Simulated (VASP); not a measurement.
# YbSn3 (Pm-3m) in VASP: single point with PBEsol

Aim: the single point of YbSn3 with PBEsol.

All numbers are computed with VASP 6.6.1; they aren't measurements. Logs are shortened: lines on timing, memory, paths and dates and some standing lists are left out, and cuts for length are marked.

**1. The crystal as given**

It takes space group Pm-3m (No. 221, cubic). The conventional cell has a = 4.861 Å, b = 4.861 Å, c = 4.861 Å, α = 90.00°, β = 90.00°, γ = 90.00°. Around Yb (site symmetry m-3m) lie 12 Sn at 3.44 Å. Around Sn (site symmetry 4/mmm) lie 4 Yb at 3.44 Å and 8 Sn at 3.44 Å.

**2. Single point, PBEsol**

File INCAR:

```
SYSTEM = YbSn3
ALGO = Normal
EDIFF = 1E-6
ENCUT = 520
GGA = PS
ISIF = 2
ISMEAR = 1
LASPH = .True.
LCHARG = .False.
LREAL = .False.
LWAVE = .False.
NBANDS = 41
NELM = 100
PREC = Accurate
SIGMA = 0.15
```

File KPOINTS:

```
Automatic mesh
0
Gamma
  6 6 6
  0.5 0.5 0.5
```

File POSCAR:

```
YbSn3
1.0
    4.8610000000      0.0000000000      0.0000000000
    0.0000000000      4.8610000000      0.0000000000
    0.0000000000      0.0000000000      4.8610000000
Yb Sn
1 3
Direct
    0.0000000000      0.0000000000      0.0000000000
    0.0000000000      0.5000000000      0.5000000000
    0.5000000000      0.0000000000      0.5000000000
    0.5000000000      0.5000000000      0.0000000000
```

Potentials or basis: VASP PAW PBE potentials, release 64 (Yb, Sn_d).

The run is started by

```sh
$ cat potpaw_PBE.64/Yb/POTCAR potpaw_PBE.64/Sn_d/POTCAR > POTCAR
$ mpirun -np 1 vasp_std > vasp.out
```

OUTCAR:

```text
SYSTEM = YbSn3
   EDIFF = 1E-6
   ENCUT = 520
   GGA = PS
   ISIF = 2
   ISMEAR = 1
   LASPH = .True.
   LREAL = .False.
   NELM = 100
   PREC = Accurate

 ion  position               nearest neighbor table
   1  0.000  0.000  0.000-   2 3.44   3 3.44   4 3.44   2 3.44   3 3.44   2 3.44   4 3.44   2 3.44
                             3 3.44   4 3.44   3 3.44   4 3.44
   2  0.000  0.500  0.500-   1 3.44   3 3.44   4 3.44   1 3.44   4 3.44   1 3.44   3 3.44   1 3.44
                             3 3.44   4 3.44   4 3.44   3 3.44
   3  0.500  0.000  0.500-   1 3.44   2 3.44   4 3.44   1 3.44   4 3.44   2 3.44   4 3.44   4 3.44
                             1 3.44   2 3.44   1 3.44   2 3.44
   4  0.500  0.500  0.000-   1 3.44   2 3.44   3 3.44   2 3.44   3 3.44   1 3.44   3 3.44   3 3.44
                             1 3.44   2 3.44   2 3.44   1 3.44

  LATTYP: Found a simple cubic cell.
 ALAT       =     4.8610000000

  Lattice vectors:

 A1 = (   4.8610000000,   0.0000000000,   0.0000000000)
 A2 = (   0.0000000000,   4.8610000000,   0.0000000000)
 A3 = (   0.0000000000,   0.0000000000,   4.8610000000)

Analysis of symmetry for initial positions (statically):
=====================================================================
 Subroutine PRICEL returns:
 Original cell was already a primitive cell.

 Routine SETGRP: Setting up the symmetry group for a
 simple cubic supercell.

 Subroutine GETGRP returns: Found 48 space group operations
 (whereof 48 operations were pure point group operations)
 out of a pool of 48 trial point group operations.

The static configuration has the point symmetry O_h .

Analysis of symmetry for dynamics (positions and initial velocities):
=====================================================================
 Subroutine PRICEL returns:
 Original cell was already a primitive cell.

 Routine SETGRP: Setting up the symmetry group for a
 simple cubic supercell.

 Subroutine GETGRP returns: Found 48 space group operations
 (whereof 48 operations were pure point group operations)
 out of a pool of 48 trial point group operations.

The dynamic configuration has the point symmetry O_h .

 Subroutine INISYM returns: Found 48 space group operations
 (whereof 48 operations are pure point group operations),
 and found     1 'primitive' translations
[... 80 lines left out ...]
   LSORBIT =      F    spin-orbit coupling
   LASPH  =      T    aspherical Exc in radial PAW
   ENCUT  =  520.0 eV  38.22 Ry    6.18 a.u.   9.04  9.04  9.04*2*pi/ulx,y,z
   NELM   =    100;   NELMIN=  2; NELMDL= -5     # of ELM steps
   EDIFF  = 0.1E-05   stopping-criterion for ELM
   LREAL  =      F    real-space projection
   EDIFFG = 0.1E-04   stopping-criterion for IOM
   NSW    =      0    number of steps for IOM
   IBRION =     -1    ionic relax: 0-MD 1-quasi-New 2-CG
   NFREE  =      0    steps in history (QN), initial steepest desc. (CG)
   ISIF   =      2    stress and relaxation
   ISYM   =      2    0-nonsym 1-usesym 2-fastsym
   POTIM  = 0.5000    time-step for ionic-motion
   TEBEG  =    0.0;   TEEND  =   0.0 temperature during run
   PSTRESS=    0.0 pullay stress
   NELECT =      66.0000    total number of electrons
   NUPDOWN=      -1.0000    fix difference up-down
   EMIN   =  10.00;   EMAX   =-10.00  energy-range for DOS
   EFERMI =   0.00;   METHOD = LEGACY
   ISMEAR =     1;   SIGMA  =   0.15  broadening in eV -4-tet -1-fermi 0-gaus
   EFERMI_NEDOS =   21; number of points for ismear=-14 and -15
   IALGO  =     38    algorithm
   IMIX   =      4    mixing-type and parameters
     AMIX     =   0.40;   BMIX     =  1.00
     AMIX_MAG =   1.60;   BMIX_MAG =  1.00
  volume/ion in A,a.u.               =      28.72       193.78
  Fermi-wavevector in a.u.,A,eV,Ry     =   1.361018  2.571951 25.203022  1.852370
  Thomas-Fermi vector in A             =   2.487630
   LORBIT       =      0    0 simple, 1 ext, 2 COOP (PROOUT), +10 PAW based schemes
   GGA     = PS    functional components
   LHFCALC =     F    Hartree Fock is set to
   AEXX    =    0.0000 exact exchange contribution
   IVDW    =     0    specifies the selected vdW correction
   LEPSILON=     F    determine dielectric tensor
   LRPA    =     F    only Hartree local field effects (RPA)
 non-spin polarized calculation
 Methfessel and Paxton  Order N= 1 SIGMA  =   0.15
  energy-cutoff  :      520.00
  volume of cell :      114.86
 maximum number of plane-waves:      3115
 NGX is ok and might be reduce to    36
   NGX = 19   NGY = 19   NGZ = 19

 number of electron      66.0000032 magnetization

 Free energy of the ion-electron system (eV)
  ---------------------------------------------------
  ext. energy  EPLUGINS =         0.00000000
  ---------------------------------------------------
  free energy    TOTEN  =       -18.40509745 eV

  energy without entropy =      -18.48828190  energy(sigma->0) =      -18.43282560

 E-fermi :   5.9791     XC(G=0): -10.3248

 val. band max:        5.9585069971   @ k =   0.2500   0.2500   0.0833
 cond. band min:       6.3181900794   @ k =   0.2500   0.0833   0.0833
 fundamental gap:      0.3596830823
 Fermi energy:         5.9790539930

 k-point     1 :       0.0833    0.0833    0.0833
  band No.  band energies     occupation
      1     -45.5603      2.00000
      2     -17.9171      2.00000
      3     -17.9159      2.00000
      4     -17.9159      2.00000
      5     -15.3188      2.00000
      6     -15.3144      2.00000
[... 429 lines left out ...]
     40      11.0214      0.00000
     41      11.0566      0.00000

------------------------ aborting loop because EDIFF is reached ----------------------------------------

  FORCE on cell =-STRESS in cart. coord.  units (eV):
  Direction    XX          YY          ZZ          XY          YZ          ZX
  --------------------------------------------------------------------------------------
  -------------------------------------------------------------------------------------
  Total       -4.9546381     -4.9546381     -4.9546381      0.0000000     -0.0000000     -0.0000000
  in kB      -69.1107588    -69.1107588    -69.1107588      0.0000000     -0.0000000     -0.0000000
  external PRESSURE =     -69.1107588 kB  Pullay stress =       0.0000000 kB

 VOLUME and BASIS-vectors are now :
 -----------------------------------------------------------------------------
  energy-cutoff  :      520.00
  volume of cell :      114.86
      direct lattice vectors                 reciprocal lattice vectors
     4.861000000  0.000000000  0.000000000     0.205718988  0.000000000  0.000000000
     0.000000000  4.861000000  0.000000000     0.000000000  0.205718988  0.000000000
     0.000000000  0.000000000  4.861000000     0.000000000  0.000000000  0.205718988

 POSITION                                       TOTAL-FORCE (eV/Angst)
 -----------------------------------------------------------------------------------
      0.00000      0.00000      0.00000         0.000000      0.000000      0.000000
      0.00000      2.43050      2.43050         0.000000      0.000000      0.000000
      2.43050      0.00000      2.43050         0.000000      0.000000      0.000000
      2.43050      2.43050      0.00000         0.000000      0.000000      0.000000
 -----------------------------------------------------------------------------------
    total drift:                                0.000000      0.000000      0.000000

  FREE ENERGIE OF THE ION-ELECTRON SYSTEM (eV)
  ---------------------------------------------------
  free  energy   TOTEN  =       -18.4050974474 eV

  energy  without entropy=      -18.4882818993  energy(sigma->0) =      -18.43282560
```

stdout:

```text
POSCAR found type information on POSCAR YbSn
 POSCAR found :  2 types and       4 ions
 scaLAPACK will be used
 -----------------------------------------------------------------------------
|                                                                             |
|                                                                             |
|     You enforced a specific xc type in the INCAR file but a different       |
|     I HOPE YOU KNOW WHAT YOU ARE DOING!                                     |
|                                                                             |
 -----------------------------------------------------------------------------

 LDA part: xc-table for (Slater+PW92), standard interpolation
 POSCAR, INCAR and KPOINTS ok, starting setup
 FFT: planning ... GRIDC
 FFT: planning ... GRID_SOFT
 FFT: planning ... GRID
 WAVECAR not read
 entering main loop
```

Run time: 72 s. Hardware: 1 thread of Intel Xeon Platinum 8488C (Sapphire Rapids), shared host; peak memory 0.22 GiB.

What came out:

| Quantity | Value |
| --- | --- |
| Free energy | -18.4051 eV |
| Pressure | -6.9 GPa |
| Band gap on the k mesh | none (metal or under the smearing width) |

Caveat: the PAW data sets were made with another functional, which shifts forces and pressure a little; without U or exact exchange the f levels are misplaced, which can shift volumes.
